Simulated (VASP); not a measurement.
# RhN2 (P1) in VASP: a series of runs

Runs on RhN2. Level: PBEsol. Tasks: single point.

Everything below comes from runs of VASP 6.6.1. Logs are shortened: lines on timing, memory, paths and dates and some standing lists are left out, and cuts for length are marked.

**1. The cell of the first run**

The typed cell holds 6 atoms: a = 4.088 Å, b = 4.918 Å, c = 2.835 Å, α = 90.00°, β = 90.00°, γ = 90.00°.

**2. Single point, PBEsol**

Input file INCAR:

```
SYSTEM = RhN2
ALGO     = Normal         ! electronic algorithm
EDIFF    = 1E-6           ! SCF threshold, eV
ENCUT    = 700            ! plane-wave cutoff, eV
GGA      = PS             ! functional
GGA_COMPAT= .FALSE.      
ISIF     = 2              ! what is computed and relaxed
ISMEAR   = -1             ! smearing method
LASPH    = .TRUE.         ! aspherical terms in the spheres
LCHARG   = .FALSE.        ! write CHGCAR
LREAL    = .FALSE.        ! projectors in reciprocal space
LWAVE    = .FALSE.        ! write WAVECAR
NBANDS   = 36             ! bands
NELM     = 120            ! most SCF steps
PREC     = Accurate       ! precision mode
SIGMA    = 0.1            ! smearing width, eV
```

Input file KPOINTS:

```
k-points
0
G
  6 5 8
  0 0 0
```

Input file POSCAR:

```
RhN2
1.0
    4.0875420000      0.0000000000      0.0000000000
    0.0000000000      4.9176890000      0.0000000000
    0.0000000000      0.0000000000      2.8345250000
Rh N
2 4
Direct
    0.5000000000      0.5000000000      0.5000000000
    0.0000000000      0.0000000000      0.0000000000
    0.3785140000      0.9149360000      0.5000000000
    0.6214860000      0.0850640000      0.4823603602
    0.1214860000      0.4149360000      0.0000000000
    0.8785140000      0.5850640000      0.0000000000
```

Potentials or basis: VASP PAW PBE potentials, release 64 (Rh_sv_GW, N).

Command:

```console
$ cat potpaw_PBE.64/Rh_sv_GW/POTCAR potpaw_PBE.64/N/POTCAR > POTCAR
$ mpirun -np 1 vasp_std > vasp.out
```

OUTCAR:

```text
SYSTEM = RhN2
   EDIFF = 1E-6
   ENCUT = 700
   GGA = PS
   ISIF = 2
   ISMEAR = -1
   LASPH = .TRUE.
   LREAL = .FALSE.
   NELM = 120
   PREC = Accurate

 ion  position               nearest neighbor table
   1  0.500  0.500  0.500-   3 2.10   4 2.10   5 2.14   6 2.14   5 2.14   6 2.14
   2  0.000  0.000  0.000-   5 2.10   6 2.10   4 2.11   3 2.14   3 2.14   4 2.17
   3  0.379  0.915  0.500-   4 1.30   1 2.10   2 2.14   2 2.14
   4  0.621  0.085  0.482-   3 1.30   1 2.10   2 2.11   2 2.17
   5  0.121  0.415  0.000-   6 1.30   2 2.10   1 2.14   1 2.14
   6  0.879  0.585  0.000-   5 1.30   2 2.10   1 2.14   1 2.14

  LATTYP: Found a simple orthorhombic cell.
 ALAT       =     2.8345250000
 B/A-ratio  =     1.4420553708
 C/A-ratio  =     1.7349252520

  Lattice vectors:

 A1 = (   0.0000000000,   0.0000000000,   2.8345250000)
 A2 = (   4.0875420000,   0.0000000000,   0.0000000000)
 A3 = (   0.0000000000,   4.9176890000,   0.0000000000)

Analysis of symmetry for initial positions (statically):
=====================================================================
 Subroutine PRICEL returns:
 Original cell was already a primitive cell.

 Routine SETGRP: Setting up the symmetry group for a
 simple orthorhombic supercell.

 Subroutine GETGRP returns: Found  1 space group operations
 (whereof  1 operations were pure point group operations)
 out of a pool of  8 trial point group operations.

The static configuration has the point symmetry C_1 .

Analysis of symmetry for dynamics (positions and initial velocities):
=====================================================================
 Subroutine PRICEL returns:
 Original cell was already a primitive cell.

 Routine SETGRP: Setting up the symmetry group for a
 simple orthorhombic supercell.

 Subroutine GETGRP returns: Found  1 space group operations
 (whereof  1 operations were pure point group operations)
 out of a pool of  8 trial point group operations.

The dynamic configuration has the point symmetry C_1 .

 Subroutine INISYM returns: Found  1 space group operations
 (whereof  1 operations are pure point group operations),
 and found     1 'primitive' translations

----------------------------------------------------------------------------------------

                                     Primitive cell

  volume of cell :      56.9775

  direct lattice vectors                    reciprocal lattice vectors
     4.087542000  0.000000000  0.000000000     0.244645804  0.000000000  0.000000000
     0.000000000  4.917689000  0.000000000     0.000000000  0.203347548  0.000000000
     0.000000000  0.000000000  2.834525000     0.000000000  0.000000000  0.352792796

  length of vectors
     4.087542000  4.917689000  2.834525000     0.244645804  0.203347548  0.352792796

  position of ions in fractional coordinates (direct lattice)
     0.500000000  0.500000000  0.500000000
     0.000000000  0.000000000  0.000000000
     0.378514000  0.914936000  0.500000000
     0.621486000  0.085064000  0.482360360
     0.121486000  0.414936000  0.000000000
     0.878514000  0.585064000  0.000000000

  ion indices of the primitive-cell ions
   primitive index   ion index
                 1           1
                 2           2
                 3           3
                 4           4
                 5           5
                 6           6

----------------------------------------------------------------------------------------

 KPOINTS: k-points

Automatic generation of k-mesh.
 Grid dimensions read from file:
 generate k-points for:    6    5    8

 Generating k-lattice:

  Cartesian coordinates                     Fractional coordinates (reciprocal lattice)
     0.040774301  0.000000000  0.000000000     0.166666667  0.000000000  0.000000000
     0.000000000  0.040669510  0.000000000     0.000000000  0.200000000  0.000000000
     0.000000000  0.000000000  0.044099099     0.000000000  0.000000000  0.125000000

  Length of vectors
     0.040774301  0.040669510  0.044099099

  Shift w.r.t. Gamma in fractional coordinates (k-lattice)
     0.000000000  0.000000000  0.000000000

 Subroutine IBZKPT returns following result:
 ===========================================

 Found    122 irreducible k-points:

 Following reciprocal coordinates:
            Coordinates               Weight
  0.000000  0.000000  0.000000      1.000000
  0.166667  0.000000  0.000000      2.000000
  0.333333  0.000000  0.000000      2.000000
  0.500000  0.000000  0.000000      1.000000
  0.000000  0.200000  0.000000      2.000000
  0.166667  0.200000  0.000000      2.000000
[... 16 lines left out ...]
  0.000000  0.200000  0.125000      2.000000
  0.000000 -0.200000  0.125000      2.000000
 [... further k-points ...]
   k-points           NKPTS =    122   k-points in BZ     NKDIM =    122   number of bands    NBANDS=     36
   number of dos      NEDOS =    301   number of ions     NIONS =      6
   total plane-waves  NPLWV =  36288
   dimension x,y,z NGX =    36 NGY =   42 NGZ =   24
   dimension x,y,z NGXF=    72 NGYF=   84 NGZF=   48
   ions per type =               2   4
   NGX,Y,Z   is equivalent  to a cutoff of  14.64, 14.20, 14.08 a.u.
   NGXF,Y,Z  is equivalent  to a cutoff of  29.28, 28.40, 28.15 a.u.
 SYSTEM =  RhN2
   PREC   = accura    normal or accurate (medium, high low for compatibility)
   ISTART =      0    job   : 0-new  1-cont  2-samecut
   ICHARG =      2    charge: 1-file 2-atom 10-const
   ISPIN  =      1    spin polarized calculation?
   LNONCOLLINEAR =      F non collinear calculations
   LSORBIT =      F    spin-orbit coupling
   LASPH  =      T    aspherical Exc in radial PAW
   ENCUT  =  700.0 eV  51.45 Ry    7.17 a.u.   8.82 10.61  6.11*2*pi/ulx,y,z
   NELM   =    120;   NELMIN=  2; NELMDL= -5     # of ELM steps
   EDIFF  = 0.1E-05   stopping-criterion for ELM
   LREAL  =      F    real-space projection
   EDIFFG = 0.1E-04   stopping-criterion for IOM
   NSW    =      0    number of steps for IOM
   IBRION =     -1    ionic relax: 0-MD 1-quasi-New 2-CG
   NFREE  =      0    steps in history (QN), initial steepest desc. (CG)
   ISIF   =      2    stress and relaxation
   ISYM   =      2    0-nonsym 1-usesym 2-fastsym
   POTIM  = 0.5000    time-step for ionic-motion
   TEBEG  =    0.0;   TEEND  =   0.0 temperature during run
   PSTRESS=    0.0 pullay stress
   NELECT =      54.0000    total number of electrons
   NUPDOWN=      -1.0000    fix difference up-down
   EMIN   =  10.00;   EMAX   =-10.00  energy-range for DOS
   EFERMI =   0.00;   METHOD = LEGACY
   ISMEAR =    -1;   SIGMA  =   0.10  broadening in eV -4-tet -1-fermi 0-gaus
   EFERMI_NEDOS =   21; number of points for ismear=-14 and -15
   IALGO  =     38    algorithm
   IMIX   =      4    mixing-type and parameters
     AMIX     =   0.40;   BMIX     =  1.00
     AMIX_MAG =   1.60;   BMIX_MAG =  1.00
  volume/ion in A,a.u.               =       9.50        64.08
  Fermi-wavevector in a.u.,A,eV,Ry     =   1.608070  3.038811 35.183148  2.585888
  Thomas-Fermi vector in A             =   2.703998
   LORBIT       =      0    0 simple, 1 ext, 2 COOP (PROOUT), +10 PAW based schemes
   GGA     = PS    functional components
   LHFCALC =     F    Hartree Fock is set to
   AEXX    =    0.0000 exact exchange contribution
   IVDW    =     0    specifies the selected vdW correction
   LEPSILON=     F    determine dielectric tensor
   LRPA    =     F    only Hartree local field effects (RPA)
 non-spin polarized calculation
  energy-cutoff  :      700.00
  volume of cell :       56.98
 maximum number of plane-waves:      2428
   NGX = 17   NGY = 21   NGZ = 13

 number of electron      54.0000007 magnetization

 Free energy of the ion-electron system (eV)
  ---------------------------------------------------
  ext. energy  EPLUGINS =         0.00000000
  ---------------------------------------------------
  free energy    TOTEN  =       -47.90156590 eV

  energy without entropy =      -47.80157548  energy(sigma->0) =      -47.85157069

 E-fermi :   8.3576     XC(G=0): -13.1762

 val. band max:        8.3549725766   @ k =  -0.3333   0.0000   0.3750
 cond. band min:       8.3585689910   @ k =   0.3333   0.0000   0.1250
 fundamental gap:      0.0035964144
 Fermi energy:         8.3575733588

 k-point     1 :       0.0000    0.0000    0.0000
  band No.  band energies     occupation
      1     -70.5868      2.00000
      2     -70.5819      2.00000
      3     -38.5605      2.00000
      4     -38.5499      2.00000
      5     -38.4766      2.00000
      6     -38.4671      2.00000
[... 28 lines left out ...]
     35      16.7842      0.00000
     36      19.0119      0.00000

 k-point     2 :       0.1667    0.0000    0.0000
  band No.  band energies     occupation
      1     -70.5866      2.00000
      2     -70.5820      2.00000
      3     -38.5607      2.00000
      4     -38.5506      2.00000
      5     -38.4759      2.00000
      6     -38.4676      2.00000
[... 28 lines left out ...]
     35      17.6853      0.00000
     36      18.1537      0.00000

 k-point     3 :       0.3333    0.0000    0.0000
  band No.  band energies     occupation
      1     -70.5861      2.00000
      2     -70.5825      2.00000
      3     -38.5607      2.00000
      4     -38.5525      2.00000
      5     -38.4740      2.00000
      6     -38.4691      2.00000
[... 28 lines left out ...]
     35      18.3267      0.00000
     36      18.7509      0.00000

 k-point     4 :       0.5000    0.0000    0.0000
  band No.  band energies     occupation
      1     -70.5858      2.00000
      2     -70.5828      2.00000
      3     -38.5605      2.00000
      4     -38.5536      2.00000
      5     -38.4721      2.00000
      6     -38.4709      2.00000
[... 28 lines left out ...]
     35      18.4957      0.00000
     36      18.5059      0.00000

 k-point     5 :       0.0000    0.2000    0.0000
  band No.  band energies     occupation
      1     -70.5865      2.00000
      2     -70.5821      2.00000
      3     -38.5595      2.00000
      4     -38.5499      2.00000
      5     -38.4757      2.00000
      6     -38.4679      2.00000
[... 655 lines left out ...]
 k-point    22 :       0.5000    0.0000    0.1250
  band No.  band energies     occupation
      1     -70.5828      2.00000
      2     -70.5799      2.00000
      3     -38.5580      2.00000
      4     -38.5494      2.00000
      5     -38.5067      2.00000
      6     -38.5056      2.00000
[... 28 lines left out ...]
     35      19.0663      0.00000
     36      19.1499      0.00000

 k-point    23 :       0.0000    0.2000    0.1250
  band No.  band energies     occupation
      1     -70.5835      2.00000
      2     -70.5793      2.00000
      3     -38.5565      2.00000
      4     -38.5454      2.00000
      5     -38.5109      2.00000
      6     -38.5029      2.00000
[... 28 lines left out ...]
     35      17.7940      0.00000
     36      19.7722      0.00000

 k-point    24 :       0.0000   -0.2000    0.1250
  band No.  band energies     occupation
      1     -70.5835      2.00000
      2     -70.5793      2.00000
      3     -38.5562      2.00000
      4     -38.5465      2.00000
      5     -38.5090      2.00000
      6     -38.5039      2.00000
[... 28 lines left out ...]
     35      17.8360      0.00000
     36      19.7819      0.00000

 [... further k-points ...]

------------------------ aborting loop because EDIFF is reached ----------------------------------------

  FORCE on cell =-STRESS in cart. coord.  units (eV):
  Direction    XX          YY          ZZ          XY          YZ          ZX
  --------------------------------------------------------------------------------------
  -------------------------------------------------------------------------------------
  Total       -4.9531246     -4.7854865     -4.1678495     -0.0242523      0.0978148      0.1180864
  in kB     -139.2791975   -134.5653052   -117.1976831     -0.6819618      2.7505003      3.3205254
  external PRESSURE =    -130.3473953 kB  Pullay stress =       0.0000000 kB

 VOLUME and BASIS-vectors are now :
 -----------------------------------------------------------------------------
  energy-cutoff  :      700.00
  volume of cell :       56.98
      direct lattice vectors                 reciprocal lattice vectors
     4.087542000  0.000000000  0.000000000     0.244645804  0.000000000  0.000000000
     0.000000000  4.917689000  0.000000000     0.000000000  0.203347548  0.000000000
     0.000000000  0.000000000  2.834525000     0.000000000  0.000000000  0.352792796

 POSITION                                       TOTAL-FORCE (eV/Angst)
 -----------------------------------------------------------------------------------
      2.04377      2.45884      1.41726         0.002730      0.001352     -0.144591
      0.00000      0.00000      0.00000         0.013494     -0.002185     -0.171422
      1.54719      4.49937      1.41726        -0.228114     -0.145972     -0.063371
      2.54035      0.41832      1.36726         0.213338      0.144835      0.388642
      0.49658      2.04053      0.00000         0.263850     -0.152728     -0.000029
      3.59096      2.87716      0.00000        -0.265298      0.154698     -0.009229
 -----------------------------------------------------------------------------------
    total drift:                                0.000277     -0.000098      0.000061

  FREE ENERGIE OF THE ION-ELECTRON SYSTEM (eV)
  ---------------------------------------------------
  free  energy   TOTEN  =       -47.9015659022 eV

  energy  without entropy=      -47.8015754757  energy(sigma->0) =      -47.85157069
```

It took 6.7 min on 1 thread of Intel Xeon Platinum 8259CL at 2.50GHz (Skylake/Cascade Lake), shared host; peak memory 0.45 GiB.

What came out:

```
Free energy            : -47.9016 eV
Pressure               : -13.0 GPa
Largest force          : 0.466 eV/Å
Band gap on the k mesh : zero (bands 27 and 28 overlap by 2.07 eV)
```

Forces in eV/Å, atoms in the order of the input:
```
Rh   0.003  0.001 -0.145
Rh   0.013 -0.002 -0.171
N   -0.228 -0.146 -0.063
N    0.213  0.145  0.389
N    0.264 -0.153  0.000
N   -0.265  0.155 -0.009
```

Caveat: the cell stands under tension; the PAW data sets were made with another functional, which shifts forces and pressure a little.

**3. Single point, PBEsol**

Input file INCAR:

```
PREC = Accurate
ENCUT = 700
EDIFF = 1E-6
ISMEAR = -1
SIGMA = 0.1
LREAL = F
LASPH = T
NELM = 120
ALGO = Normal
ISIF = 2
LWAVE = F
LCHARG = T
GGA = PS
LELF = T
LVHAR = T
NBANDS = 36
GGA_COMPAT = F
```

Input file KPOINTS:

```
regular mesh
0
Gamma
  6 5 8
```

Changes to POSCAR since step 2:

```diff
@@ -11,3 +11,3 @@
     0.3785140000      0.9149360000      0.5000000000
-    0.6214860000      0.0850640000      0.4823603602
+    0.6214860000      0.0850640000      0.5176396398
     0.1214860000      0.4149360000      0.0000000000
```

Potentials or basis: VASP PAW PBE potentials, release 64 (Rh_sv_GW, N).

Command:

```console
$ cat potpaw_PBE.64/Rh_sv_GW/POTCAR potpaw_PBE.64/N/POTCAR > POTCAR
$ mpirun -np 1 vasp_std > vasp.out
```

Wall time 6.2 min (1 thread of Intel Xeon Platinum 8375C at 2.90GHz (Ice Lake), shared host); peak memory 0.45 GiB.

The run converged. Its results:

| Quantity | Value |
| --- | --- |
| Free energy | -47.9016 eV |
| Pressure | -13.0 GPa |
| Largest force | 0.466 eV/Å |
| Band gap on the k mesh | zero (bands 27 and 28 overlap by 2.07 eV) |

Forces on the atoms (eV/Å):
```
Rh   0.003  0.001  0.145
Rh   0.014 -0.002  0.171
N   -0.228 -0.146  0.063
N    0.213  0.145 -0.389
N    0.264 -0.153  0.000
N   -0.265  0.155  0.009
```

Stress tensor (GPa, compression positive):
```
-13.92  -0.07  -0.33
 -0.07 -13.45  -0.28
 -0.33  -0.28 -11.72
```

Levels at points of the mesh, in eV from the Fermi level:
```tsv
k point	band 25	band 26	band 27	band 28	band 29	band 30
(0.00, 0.00, 0.00)	-1.86	-1.72	-1.45	-1.22	2.51	4.47
(0.50, 0.00, 0.00)	-1.48	-1.47	0.47	0.48	1.96	1.97
(0.00, 0.00, 0.50)	-0.10	-0.09	0.19	0.20	1.54	1.54
(0.50, 0.00, 0.50)	-1.68	-1.67	0.54	0.58	2.88	2.91
```

Caveat: the cell stands under tension; the PAW data sets were made with another functional, which shifts forces and pressure a little.
